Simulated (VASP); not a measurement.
# Si (P6_3/mmc) in VASP: a series of runs

Si is run at these levels: PBE; tasks: single point, relaxation of cell and atoms.

Everything below comes from runs of VASP 6.6.1. Logs are shortened: lines on timing, memory, paths and dates and some standing lists are left out, and cuts for length are marked.

## Step 1: The cell of the first run

It takes space group P6_3/mmc (No. 194, hexagonal). The conventional cell has a = 3.801 Å, b = 3.801 Å, c = 6.273 Å, α = 90.00°, β = 90.00°, γ = 120.00°. Si (site symmetry 3m) has 4 Si at 2.33 to 2.35 Å within 3.1 Å.

## Step 2: Single point, PBE

INCAR

```
PREC = Accurate
ENCUT = 520
EDIFF = 1E-6
ISMEAR = -1
SIGMA = 0.1
LREAL = False
LASPH = True
NELM = 100
ALGO = Normal
ISIF = 2
LWAVE = False
LCHARG = True
GGA = PE
LELF = True
LVHAR = True
NBANDS = 16
```

KPOINTS

```
regular mesh
0
Gamma
  6 6 4
```

POSCAR

```
Si
1.0
    3.8011595585      0.0000000000      0.0000000000
   -1.9005797793      3.2919007415      0.0000000000
    0.0000000000      0.0000000000      6.2733496139
Si
4
Direct
    0.3333333333      0.6666666667      0.0629111336
    0.6666666667      0.3333333333      0.5629111336
    0.3333333333      0.6666666667      0.4370888664
    0.6666666667      0.3333333333      0.9370888664
```

Potentials or basis: VASP PAW PBE potentials, release 64 (Si).

Command:

```bash
cat potpaw_PBE.64/Si/POTCAR > POTCAR
mpirun -np 1 vasp_std > vasp.out
```

OUTCAR:

```text
PREC = Accurate
   ENCUT = 520
   EDIFF = 1E-6
   ISMEAR = -1
   LREAL = False
   LASPH = True
   NELM = 100
   ISIF = 2
   GGA = PE

 ion  position               nearest neighbor table
   1  0.333  0.667  0.063-   4 2.33   4 2.33   4 2.33   3 2.35
   2  0.667  0.333  0.563-   3 2.33   3 2.33   3 2.33   4 2.35
   3  0.333  0.667  0.437-   2 2.33   2 2.33   2 2.33   1 2.35
   4  0.667  0.333  0.937-   1 2.33   1 2.33   1 2.33   2 2.35

  LATTYP: Found a hexagonal cell.
 ALAT       =     3.8011595585
 C/A-ratio  =     1.6503778695

  Lattice vectors:

 A1 = (   3.8011595585,   0.0000000000,   0.0000000000)
 A2 = (  -1.9005797793,   3.2919007415,   0.0000000000)
 A3 = (   0.0000000000,   0.0000000000,   6.2733496139)

Analysis of symmetry for initial positions (statically):
=====================================================================
 Subroutine PRICEL returns:
 Original cell was already a primitive cell.

 Routine SETGRP: Setting up the symmetry group for a
 hexagonal supercell.

 Subroutine GETGRP returns: Found 24 space group operations
 (whereof 12 operations were pure point group operations)
 out of a pool of 24 trial point group operations.

The static configuration has the point symmetry D_3d.
 The point group associated with its full space group is D_6h.

Analysis of symmetry for dynamics (positions and initial velocities):
=====================================================================
 Subroutine PRICEL returns:
 Original cell was already a primitive cell.

 Routine SETGRP: Setting up the symmetry group for a
 hexagonal supercell.

 Subroutine GETGRP returns: Found 24 space group operations
 (whereof 12 operations were pure point group operations)
 out of a pool of 24 trial point group operations.

The dynamic configuration has the point symmetry D_3d.
 The point group associated with its full space group is D_6h.

 Subroutine INISYM returns: Found 24 space group operations
 (whereof 12 operations are pure point group operations),
 and found     1 'primitive' translations

----------------------------------------------------------------------------------------

                                     Primitive cell

  volume of cell :      78.4987

  direct lattice vectors                    reciprocal lattice vectors
     3.801159559  0.000000000  0.000000000     0.263077617  0.151887933  0.000000000
    -1.900579779  3.291900742  0.000000000     0.000000000  0.303775866  0.000000000
     0.000000000  0.000000000  6.273349614     0.000000000  0.000000000  0.159404475

  length of vectors
     3.801159559  3.801159559  6.273349614     0.303775866  0.303775866  0.159404475

  position of ions in fractional coordinates (direct lattice)
     0.333333333  0.666666667  0.062911134
     0.666666667  0.333333333  0.562911134
     0.333333333  0.666666667  0.437088866
     0.666666667  0.333333333  0.937088866

  ion indices of the primitive-cell ions
   primitive index   ion index
                 1           1
                 2           2
                 3           3
                 4           4

----------------------------------------------------------------------------------------

 KPOINTS: regular mesh

Automatic generation of k-mesh.
 Grid dimensions read from file:
 generate k-points for:    6    6    4

 Generating k-lattice:

  Cartesian coordinates                     Fractional coordinates (reciprocal lattice)
     0.043846270  0.025314656  0.000000000     0.166666667  0.000000000  0.000000000
     0.000000000  0.050629311  0.000000000     0.000000000  0.166666667  0.000000000
     0.000000000  0.000000000  0.039851119     0.000000000  0.000000000  0.250000000

  Length of vectors
     0.050629311  0.050629311  0.039851119

  Shift w.r.t. Gamma in fractional coordinates (k-lattice)
     0.000000000  0.000000000  0.000000000

 Subroutine IBZKPT returns following result:
 ===========================================

 Found     21 irreducible k-points:

 Following reciprocal coordinates:
            Coordinates               Weight
  0.000000  0.000000  0.000000      1.000000
  0.166667  0.000000  0.000000      6.000000
  0.333333  0.000000  0.000000      6.000000
  0.500000  0.000000  0.000000      3.000000
  0.166667  0.166667  0.000000      6.000000
  0.333333  0.166667  0.000000     12.000000
[... 13 lines left out ...]
  0.333333  0.166667  0.500000     12.000000
  0.333333  0.333333  0.500000      2.000000
   k-points           NKPTS =     21   k-points in BZ     NKDIM =     21   number of bands    NBANDS=     16
   number of dos      NEDOS =    301   number of ions     NIONS =      4
   total plane-waves  NPLWV =  37632
   dimension x,y,z NGX =    28 NGY =   28 NGZ =   48
   dimension x,y,z NGXF=    56 NGYF=   56 NGZF=   96
   ions per type =               4
   NGX,Y,Z   is equivalent  to a cutoff of  12.25, 12.25, 12.72 a.u.
   NGXF,Y,Z  is equivalent  to a cutoff of  24.49, 24.49, 25.44 a.u.
 SYSTEM =  unknown system
   PREC   = accura    normal or accurate (medium, high low for compatibility)
   ISTART =      0    job   : 0-new  1-cont  2-samecut
   ICHARG =      2    charge: 1-file 2-atom 10-const
   ISPIN  =      1    spin polarized calculation?
   LNONCOLLINEAR =      F non collinear calculations
   LSORBIT =      F    spin-orbit coupling
   LASPH  =      T    aspherical Exc in radial PAW
   ENCUT  =  520.0 eV  38.22 Ry    6.18 a.u.   7.07  7.07 11.66*2*pi/ulx,y,z
   NELM   =    100;   NELMIN=  2; NELMDL= -5     # of ELM steps
   EDIFF  = 0.1E-05   stopping-criterion for ELM
   LREAL  =      F    real-space projection
   EDIFFG = 0.1E-04   stopping-criterion for IOM
   NSW    =      0    number of steps for IOM
   IBRION =     -1    ionic relax: 0-MD 1-quasi-New 2-CG
   NFREE  =      0    steps in history (QN), initial steepest desc. (CG)
   ISIF   =      2    stress and relaxation
   ISYM   =      2    0-nonsym 1-usesym 2-fastsym
   POTIM  = 0.5000    time-step for ionic-motion
   TEBEG  =    0.0;   TEEND  =   0.0 temperature during run
   PSTRESS=    0.0 pullay stress
   NELECT =      16.0000    total number of electrons
   NUPDOWN=      -1.0000    fix difference up-down
   EMIN   =  10.00;   EMAX   =-10.00  energy-range for DOS
   EFERMI =   0.00;   METHOD = LEGACY
   ISMEAR =    -1;   SIGMA  =   0.10  broadening in eV -4-tet -1-fermi 0-gaus
   EFERMI_NEDOS =   21; number of points for ismear=-14 and -15
   IALGO  =     38    algorithm
   IMIX   =      4    mixing-type and parameters
     AMIX     =   0.40;   BMIX     =  1.00
     AMIX_MAG =   1.60;   BMIX_MAG =  1.00
  volume/ion in A,a.u.               =      19.62       132.43
  Fermi-wavevector in a.u.,A,eV,Ry     =   0.963446  1.820649 12.629312  0.928228
  Thomas-Fermi vector in A             =   2.092992
   LORBIT       =      0    0 simple, 1 ext, 2 COOP (PROOUT), +10 PAW based schemes
   GGA     = PE    functional components
[... 5 lines left out ...]
 non-spin polarized calculation
  energy-cutoff  :      520.00
  volume of cell :       78.50
 maximum number of plane-waves:      2130
   NGX = 15   NGY = 15   NGZ = 23

 number of electron      15.9999998 magnetization

 Free energy of the ion-electron system (eV)
  ---------------------------------------------------
  ext. energy  EPLUGINS =         0.00000000
  ---------------------------------------------------
  free energy    TOTEN  =       -21.59266672 eV

  energy without entropy =      -21.58808065  energy(sigma->0) =      -21.59037369

 E-fermi :   6.4306     XC(G=0):  -9.4818

 val. band max:        6.2964278485   @ k =   0.0000   0.0000   0.0000
 cond. band min:       6.6528784855   @ k =   0.5000   0.0000   0.0000
 fundamental gap:      0.3564506369
 Fermi energy:         6.4306314394

 k-point     1 :       0.0000    0.0000    0.0000
  band No.  band energies     occupation
      1      -6.0795      2.00000
      2      -3.7241      2.00000
      3      -1.0452      2.00000
      4       4.7336      2.00000
      5       4.7336      2.00000
      6       5.9417      1.98506
[... 8 lines left out ...]
     15      10.4888      0.00000
     16      12.1909      0.00000

 k-point     2 :       0.1667    0.0000    0.0000
  band No.  band energies     occupation
      1      -5.7514      2.00000
      2      -3.3892      2.00000
      3      -0.8859      2.00000
      4       2.8273      2.00000
      5       4.1729      2.00000
      6       4.4525      2.00000
[... 8 lines left out ...]
     15      11.6447      0.00000
     16      11.9176      0.00000

 k-point     3 :       0.3333    0.0000    0.0000
  band No.  band energies     occupation
      1      -4.8143      2.00000
      2      -2.4241      2.00000
      3      -1.1412      2.00000
      4       1.2615      2.00000
      5       1.8732      2.00000
      6       3.4406      2.00000
[... 8 lines left out ...]
     15      13.3478      0.00000
     16      13.4028      0.00000

 k-point     4 :       0.5000    0.0000    0.0000
  band No.  band energies     occupation
      1      -3.8425      2.00000
      2      -2.2565      2.00000
      3      -1.3901      2.00000
      4       0.2599      2.00000
      5       1.5197      2.00000
      6       3.1632      2.00000
[... 8 lines left out ...]
     15      12.7965      0.00000
     16      14.4762      0.00000
[... 267 lines left out ...]
 k-point    19 :       0.1667    0.1667    0.5000
  band No.  band energies     occupation
      1      -4.3176      2.00000
      2      -4.3176      2.00000
      3       1.0284      2.00000
      4       1.0284      2.00000
      5       3.4364      2.00000
      6       3.4364      2.00000
[... 8 lines left out ...]
     15      11.9205      0.00000
     16      11.9205      0.00000

 k-point    20 :       0.3333    0.1667    0.5000
  band No.  band energies     occupation
      1      -3.2363      2.00000
      2      -3.2363      2.00000
      3      -0.6405      2.00000
      4      -0.6405      2.00000
      5       2.6058      2.00000
      6       2.6058      2.00000
[... 8 lines left out ...]
     15      13.1227      0.00000
     16      13.1227      0.00000

 k-point    21 :       0.3333    0.3333    0.5000
  band No.  band energies     occupation
      1      -2.5505      2.00000
      2      -2.5505      2.00000
      3      -1.2141      2.00000
      4      -1.2141      2.00000
      5       1.6933      2.00000
      6       1.6933      2.00000
[... 8 lines left out ...]
     15      12.5812      0.00000
     16      12.5812      0.00000

------------------------ aborting loop because EDIFF is reached ----------------------------------------

  FORCE on cell =-STRESS in cart. coord.  units (eV):
  Direction    XX          YY          ZZ          XY          YZ          ZX
  --------------------------------------------------------------------------------------
  -------------------------------------------------------------------------------------
  Total        1.9186591      1.9186591      1.9251700     -0.0000000     -0.0000000      0.0000000
  in kB       39.1603054     39.1603054     39.2931950     -0.0000000     -0.0000000      0.0000000
  external PRESSURE =      39.2046019 kB  Pullay stress =       0.0000000 kB

 VOLUME and BASIS-vectors are now :
 -----------------------------------------------------------------------------
  energy-cutoff  :      520.00
  volume of cell :       78.50
      direct lattice vectors                 reciprocal lattice vectors
     3.801159559  0.000000000  0.000000000     0.263077617  0.151887933  0.000000000
    -1.900579779  3.291900742  0.000000000     0.000000000  0.303775866  0.000000000
     0.000000000  0.000000000  6.273349614     0.000000000  0.000000000  0.159404475

 POSITION                                       TOTAL-FORCE (eV/Angst)
 -----------------------------------------------------------------------------------
     -0.00000      2.19460      0.39466         0.000000     -0.000000     -0.000677
      1.90058      1.09730      3.53134        -0.000000      0.000000     -0.000677
     -0.00000      2.19460      2.74201         0.000000     -0.000000      0.000677
      1.90058      1.09730      5.87869        -0.000000      0.000000      0.000677
 -----------------------------------------------------------------------------------
    total drift:                               -0.000000      0.000000     -0.000000

  FREE ENERGIE OF THE ION-ELECTRON SYSTEM (eV)
  ---------------------------------------------------
  free  energy   TOTEN  =       -21.5926667226 eV

  energy  without entropy=      -21.5880806504  energy(sigma->0) =      -21.59037369
```

Wall time 19 s (1 thread of Intel Xeon 6975P-C, shared host); peak memory 0.18 GiB.

What came out:

| Property | Result |
| --- | --- |
| Free energy | -21.5927 eV |
| Pressure | 3.9 GPa |
| Band gap on the k mesh | 0.36 eV, indirect (least direct gap 1.08 eV) |

Levels at points of the mesh, in eV from the valence-band top:
```tsv
k point	band 4	band 5	band 6	band 7	band 8	band 9	band 10	band 11	band 12	band 13
(0.00, 0.00, 0.00)	-1.56	-1.56	-0.35	0.00	0.00	1.08	1.98	1.98	2.40	3.79
(0.50, 0.00, 0.00)	-6.04	-4.78	-3.13	-3.08	-1.47	0.36	2.38	2.97	3.09	4.54
(0.00, 0.00, 0.50)	-4.28	-0.96	-0.96	-0.96	-0.96	1.87	1.87	2.97	2.97	2.97
(0.50, 0.00, 0.50)	-7.36	-2.50	-2.50	-2.48	-2.48	0.92	0.92	1.62	1.62	5.67
```

A k mesh can miss the band edges.

## Step 3: Single point, PBE

This run uses another cell than the first one, of 20.02 Å³/atom, 1.020 times its volume.

INCAR

```
SYSTEM = Si
  PREC = Accurate
  ENCUT = 520
  EDIFF = 1E-7
  ISMEAR = -1
  SIGMA = 0.1
  LREAL = .FALSE.
  LASPH = .TRUE.
  NELM = 100
  ALGO = Normal
  ISIF = 2
  LWAVE = .FALSE.
  LCHARG = .FALSE.
  GGA = PE
  NBANDS = 16
```

KPOINTS

```
Automatic mesh
0
G
  6 6 4
  0 0 0
```

POSCAR

```
Si
1.0
    3.8263644319      0.0000000000      0.0000000000
   -1.9131822159      3.3137288022      0.0000000000
    0.0000000000      0.0000000000      6.3142884665
Si
4
Direct
    0.3333333333      0.6666666667      0.0628486890
    0.6666666667      0.3333333333      0.5628486890
    0.3333333333      0.6666666667      0.4371513110
    0.6666666667      0.3333333333      0.9371513110
```

Potentials or basis: VASP PAW PBE potentials, release 64 (Si).

Command:

```bash
cat potpaw_PBE.64/Si/POTCAR > POTCAR
mpirun -np 1 vasp_std > vasp.out
```

It took 18 s on 1 thread of Intel Xeon 6975P-C, shared host; peak memory 0.18 GiB.

Results (log left out):

```yaml
Free_energy: -21.6211 eV
Pressure: 1.9 GPa
Band_gap_on_the_k_mesh: 0.40 eV, indirect (least direct gap 1.03 eV)
```

Levels at points of the mesh, in eV from the valence-band top:
| k point | band 5 | band 6 | band 7 | band 8 | band 9 | band 10 | band 11 | band 12 |
| --- | --- | --- | --- | --- | --- | --- | --- | --- |
| (0.00, 0.00, 0.00) | -1.53 | -0.34 | 0.00 | 0.00 | 1.03 | 2.00 | 2.00 | 2.38 |
| (0.50, 0.00, 0.00) | -4.68 | -3.07 | -3.00 | -1.44 | 0.40 | 2.36 | 3.00 | 3.11 |
| (0.00, 0.00, 0.50) | -0.93 | -0.93 | -0.93 | -0.93 | 1.81 | 1.81 | 2.98 | 2.98 |
| (0.50, 0.00, 0.50) | -2.45 | -2.45 | -2.43 | -2.43 | 0.93 | 0.93 | 1.66 | 1.66 |

(Continued in part 2 of 2.)
